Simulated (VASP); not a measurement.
# Al2Pd (P4/mmm) in VASP: further runs

The runs below take Al2Pd through single point, with PBE.

Program: VASP 6.6.1. These are calculated values, not measurements. Logs are shortened: lines on timing, memory, paths and dates and some standing lists are left out, and cuts for length are marked.

## 1. The cell of the first run

The structure is tetragonal, space group P4/mmm (No. 123). Conventional cell: a = 4.164 Å, b = 4.164 Å, c = 2.561 Å, α = 90.00°, β = 90.00°, γ = 90.00°. Al (site symmetry mmm) has 4 Pd at 2.44 Å and 6 Al at 2.56 to 2.94 Å within 3.2 Å. Pd (site symmetry 4/mmm) has 8 Al at 2.44 Å and 2 Pd at 2.56 Å within 3.2 Å.

The cell was generated, and may not be a known phase.

## 2. Single point, PBE

INCAR reads:

```
PREC = Accurate
ENCUT = 500
EDIFF = 1E-6
ISMEAR = 0
SIGMA = 0.1
LREAL = False
LASPH = True
NELM = 120
ALGO = Normal
ISIF = 2
LWAVE = False
LCHARG = False
GGA = PE
NBANDS = 15
GGA_COMPAT = False
```

KPOINTS reads:

```
regular mesh
0
Gamma
  4 4 6
```

POSCAR reads:

```
Al2Pd
1.0
    4.1644025800      0.0000000000      0.0000000000
    0.0000000000      4.1644025800      0.0000000000
    0.0000000000      0.0000000000      2.5606182100
Al Pd
2 1
Direct
    0.5000000000      0.0000000000      0.5000000000
    0.0000000000      0.5000000000      0.5000000000
    0.0000000000      0.0000000000      0.0000000000
```

Potentials or basis: VASP PAW PBE potentials, release 64 (Al, Pd).

On the command line:

```
$ cat potpaw_PBE.64/Al/POTCAR potpaw_PBE.64/Pd/POTCAR > POTCAR
$ mpirun -np 1 vasp_std > vasp.out
```

OUTCAR:

```text
PREC = Accurate
   ENCUT = 500
   EDIFF = 1E-6
   ISMEAR = 0
   LREAL = False
   LASPH = True
   NELM = 120
   ISIF = 2
   GGA = PE

 ion  position               nearest neighbor table
   1  0.500  0.000  0.500-   3 2.44   3 2.44   3 2.44   3 2.44   2 2.94   2 2.94   2 2.94   2 2.94

   2  0.000  0.500  0.500-   3 2.44   3 2.44   3 2.44   3 2.44   1 2.94   1 2.94   1 2.94   1 2.94

   3  0.000  0.000  0.000-   1 2.44   2 2.44   1 2.44   2 2.44   2 2.44   2 2.44   1 2.44   1 2.44

  LATTYP: Found a simple tetragonal cell.
 ALAT       =     4.1644025800
 C/A-ratio  =     0.6148824857

  Lattice vectors:

 A1 = (   4.1644025800,   0.0000000000,   0.0000000000)
 A2 = (   0.0000000000,   4.1644025800,   0.0000000000)
 A3 = (   0.0000000000,   0.0000000000,   2.5606182100)

Analysis of symmetry for initial positions (statically):
=====================================================================
 Subroutine PRICEL returns:
 Original cell was already a primitive cell.

 Routine SETGRP: Setting up the symmetry group for a
 simple tetragonal supercell.

 Subroutine GETGRP returns: Found 16 space group operations
 (whereof 16 operations were pure point group operations)
 out of a pool of 16 trial point group operations.

The static configuration has the point symmetry D_4h.

Analysis of symmetry for dynamics (positions and initial velocities):
=====================================================================
 Subroutine PRICEL returns:
 Original cell was already a primitive cell.

 Routine SETGRP: Setting up the symmetry group for a
 simple tetragonal supercell.

 Subroutine GETGRP returns: Found 16 space group operations
 (whereof 16 operations were pure point group operations)
 out of a pool of 16 trial point group operations.

The dynamic configuration has the point symmetry D_4h.

 Subroutine INISYM returns: Found 16 space group operations
 (whereof 16 operations are pure point group operations),
 and found     1 'primitive' translations

----------------------------------------------------------------------------------------

                                     Primitive cell

  volume of cell :      44.4069

  direct lattice vectors                    reciprocal lattice vectors
     4.164402580  0.000000000  0.000000000     0.240130482  0.000000000  0.000000000
     0.000000000  4.164402580  0.000000000     0.000000000  0.240130482  0.000000000
     0.000000000  0.000000000  2.560618210     0.000000000  0.000000000  0.390530691

  length of vectors
     4.164402580  4.164402580  2.560618210     0.240130482  0.240130482  0.390530691

  position of ions in fractional coordinates (direct lattice)
     0.500000000  0.000000000  0.500000000
     0.000000000  0.500000000  0.500000000
     0.000000000  0.000000000  0.000000000

  ion indices of the primitive-cell ions
   primitive index   ion index
                 1           1
                 2           2
                 3           3

----------------------------------------------------------------------------------------

 KPOINTS: regular mesh

Automatic generation of k-mesh.
 Grid dimensions read from file:
 generate k-points for:    4    4    6

 Generating k-lattice:

  Cartesian coordinates                     Fractional coordinates (reciprocal lattice)
     0.060032621  0.000000000  0.000000000     0.250000000  0.000000000  0.000000000
     0.000000000  0.060032621  0.000000000     0.000000000  0.250000000  0.000000000
     0.000000000  0.000000000  0.065088449     0.000000000  0.000000000  0.166666667

  Length of vectors
     0.060032621  0.060032621  0.065088449

  Shift w.r.t. Gamma in fractional coordinates (k-lattice)
     0.000000000  0.000000000  0.000000000

 Subroutine IBZKPT returns following result:
 ===========================================

 Found     24 irreducible k-points:

 Following reciprocal coordinates:
            Coordinates               Weight
  0.000000  0.000000  0.000000      1.000000
  0.250000  0.000000  0.000000      4.000000
  0.500000  0.000000  0.000000      2.000000
  0.250000  0.250000  0.000000      4.000000
  0.500000  0.250000  0.000000      4.000000
  0.500000  0.500000  0.000000      1.000000
[... 16 lines left out ...]
  0.500000  0.250000  0.500000      4.000000
  0.500000  0.500000  0.500000      1.000000
   k-points           NKPTS =     24   k-points in BZ     NKDIM =     24   number of bands    NBANDS=     15
   number of dos      NEDOS =    301   number of ions     NIONS =      3
   total plane-waves  NPLWV =  18000
   dimension x,y,z NGX =    30 NGY =   30 NGZ =   20
   dimension x,y,z NGXF=    60 NGYF=   60 NGZF=   40
   ions per type =               2   1
   NGX,Y,Z   is equivalent  to a cutoff of  11.98, 11.98, 12.98 a.u.
   NGXF,Y,Z  is equivalent  to a cutoff of  23.95, 23.95, 25.97 a.u.
 SYSTEM =  unknown system
   PREC   = accura    normal or accurate (medium, high low for compatibility)
   ISTART =      0    job   : 0-new  1-cont  2-samecut
   ICHARG =      2    charge: 1-file 2-atom 10-const
   ISPIN  =      1    spin polarized calculation?
   LNONCOLLINEAR =      F non collinear calculations
   LSORBIT =      F    spin-orbit coupling
   LASPH  =      T    aspherical Exc in radial PAW
   ENCUT  =  500.0 eV  36.75 Ry    6.06 a.u.   7.59  7.59  4.67*2*pi/ulx,y,z
   NELM   =    120;   NELMIN=  2; NELMDL= -5     # of ELM steps
   EDIFF  = 0.1E-05   stopping-criterion for ELM
   LREAL  =      F    real-space projection
   EDIFFG = 0.1E-04   stopping-criterion for IOM
   NSW    =      0    number of steps for IOM
   IBRION =     -1    ionic relax: 0-MD 1-quasi-New 2-CG
   NFREE  =      0    steps in history (QN), initial steepest desc. (CG)
   ISIF   =      2    stress and relaxation
   ISYM   =      2    0-nonsym 1-usesym 2-fastsym
   POTIM  = 0.5000    time-step for ionic-motion
   TEBEG  =    0.0;   TEEND  =   0.0 temperature during run
   PSTRESS=    0.0 pullay stress
   NELECT =      16.0000    total number of electrons
   NUPDOWN=      -1.0000    fix difference up-down
   EMIN   =  10.00;   EMAX   =-10.00  energy-range for DOS
   EFERMI =   0.00;   METHOD = LEGACY
   ISMEAR =     0;   SIGMA  =   0.10  broadening in eV -4-tet -1-fermi 0-gaus
   EFERMI_NEDOS =   21; number of points for ismear=-14 and -15
   IALGO  =     38    algorithm
   IMIX   =      4    mixing-type and parameters
     AMIX     =   0.40;   BMIX     =  1.00
     AMIX_MAG =   1.60;   BMIX_MAG =  1.00
  volume/ion in A,a.u.               =      14.80        99.89
  Fermi-wavevector in a.u.,A,eV,Ry     =   1.164925  2.201390 18.463799  1.357051
  Thomas-Fermi vector in A             =   2.301457
   LORBIT       =      0    0 simple, 1 ext, 2 COOP (PROOUT), +10 PAW based schemes
   GGA     = PE    functional components
   LHFCALC =     F    Hartree Fock is set to
   AEXX    =    0.0000 exact exchange contribution
   IVDW    =     0    specifies the selected vdW correction
   LEPSILON=     F    determine dielectric tensor
   LRPA    =     F    only Hartree local field effects (RPA)
 non-spin polarized calculation
 Gauss-broadening in eV      SIGMA  =   0.10
  energy-cutoff  :      500.00
  volume of cell :       44.41
 maximum number of plane-waves:      1148
   NGX = 15   NGY = 15   NGZ =  9

 number of electron      16.0000001 magnetization

 Free energy of the ion-electron system (eV)
  ---------------------------------------------------
  ext. energy  EPLUGINS =         0.00000000
  ---------------------------------------------------
  free energy    TOTEN  =       -13.29034990 eV

  energy without entropy =      -13.28436253  energy(sigma->0) =      -13.28735622

 E-fermi :  10.0597     XC(G=0): -11.2468

 val. band max:       10.0581667869   @ k =   0.5000   0.2500   0.3333
 cond. band min:      10.0639273317   @ k =   0.5000   0.0000   0.5000
 fundamental gap:      0.0057605448
 Fermi energy:        10.0596642580

 k-point     1 :       0.0000    0.0000    0.0000
  band No.  band energies     occupation
      1      -1.2181      2.00000
      2       2.3784      2.00000
      3       2.8493      2.00000
      4       4.7746      2.00000
      5       6.3802      2.00000
      6       6.3802      2.00000
      7       7.0936      2.00000
      8       7.0936      2.00000
      9      11.1661      0.00000
     10      11.4482      0.00000
     11      15.0078      0.00000
     12      15.0078      0.00000
     13      18.1647      0.00000
     14      18.3842      0.00000
     15      20.3049      0.00000

 k-point     2 :       0.2500    0.0000    0.0000
  band No.  band energies     occupation
      1      -0.7000      2.00000
      2       2.3045      2.00000
      3       2.8278      2.00000
      4       4.4785      2.00000
      5       5.3810      2.00000
      6       6.3695      2.00000
      7       6.3838      2.00000
      8       7.7824      2.00000
      9      11.0172      0.00000
     10      13.3937      0.00000
     11      13.7417      0.00000
     12      14.1949      0.00000
     13      19.6713      0.00000
     14      20.4901      0.00000
     15      20.8454      0.00000

 k-point     3 :       0.5000    0.0000    0.0000
  band No.  band energies     occupation
      1       0.2168      2.00000
      2       1.6465      2.00000
      3       2.8410      2.00000
      4       4.2569      2.00000
      5       4.4466      2.00000
      6       6.3589      2.00000
      7       6.3874      2.00000
      8       8.5694      2.00000
      9      10.6429      0.00000
     10      12.1386      0.00000
     11      13.1884      0.00000
     12      17.4476      0.00000
     13      20.2337      0.00000
     14      21.7459      0.00000
     15      22.0124      0.00000
[... 343 lines left out ...]
 k-point    23 :       0.5000    0.2500    0.5000
  band No.  band energies     occupation
      1       2.2904      2.00000
      2       2.6442      2.00000
      3       4.3912      2.00000
      4       5.2389      2.00000
      5       5.6143      2.00000
      6       6.9587      2.00000
      7       7.2430      2.00000
      8       9.4276      2.00000
      9       9.8809      1.98854
     10      12.9597      0.00000
     11      13.5254      0.00000
     12      13.8373      0.00000
     13      14.1772      0.00000
     14      19.3856      0.00000
     15      20.1134      0.00000

 k-point    24 :       0.5000    0.5000    0.5000
  band No.  band energies     occupation
      1       2.3758      2.00000
      2       2.3758      2.00000
      3       5.0557      2.00000
      4       5.0881      2.00000
      5       6.1725      2.00000
      6       7.5885      2.00000
      7       7.5885      2.00000
      8       7.8340      2.00000
      9       9.6601      2.00000
     10      12.4842      0.00000
     11      12.4842      0.00000
     12      13.0258      0.00000
     13      13.2281      0.00000
     14      20.2225      0.00000
     15      23.0169      0.00000

------------------------ aborting loop because EDIFF is reached ----------------------------------------

  FORCE on cell =-STRESS in cart. coord.  units (eV):
  Direction    XX          YY          ZZ          XY          YZ          ZX
  --------------------------------------------------------------------------------------
  -------------------------------------------------------------------------------------
  Total        6.7458948      6.7458948     13.3480688      0.0000000      0.0000000      0.0000000
  in kB      243.3884143    243.3884143    481.5914568      0.0000000      0.0000000      0.0000000
  external PRESSURE =     322.7894285 kB  Pullay stress =       0.0000000 kB

 VOLUME and BASIS-vectors are now :
 -----------------------------------------------------------------------------
  energy-cutoff  :      500.00
  volume of cell :       44.41
      direct lattice vectors                 reciprocal lattice vectors
     4.164402580  0.000000000  0.000000000     0.240130482  0.000000000  0.000000000
     0.000000000  4.164402580  0.000000000     0.000000000  0.240130482  0.000000000
     0.000000000  0.000000000  2.560618210     0.000000000  0.000000000  0.390530691

 POSITION                                       TOTAL-FORCE (eV/Angst)
 -----------------------------------------------------------------------------------
      2.08220      0.00000      1.28031         0.000000      0.000000      0.000000
      0.00000      2.08220      1.28031         0.000000      0.000000      0.000000
      0.00000      0.00000      0.00000         0.000000      0.000000      0.000000
 -----------------------------------------------------------------------------------
    total drift:                               -0.000000      0.000000      0.000000

  FREE ENERGIE OF THE ION-ELECTRON SYSTEM (eV)
  ---------------------------------------------------
  free  energy   TOTEN  =       -13.2903498995 eV

  energy  without entropy=      -13.2843625324  energy(sigma->0) =      -13.28735622
```

Run time: 23 s. Hardware: 1 thread of Intel Xeon (Emerald Rapids), shared host; peak memory 0.15 GiB.

Results:

```yaml
Free_energy: -13.2903 eV
Pressure: 32.3 GPa
Band_gap_on_the_k_mesh: zero (bands 8 and 9 overlap by 4.99 eV)
```

Caveat: the k points lie up to 0.41 Å⁻¹ apart, too coarse for converged energies and pressures of a metal.

[end of part 1 of 2]

The gap in the log of VASP goes by the Fermi energy; the results here count the filled bands.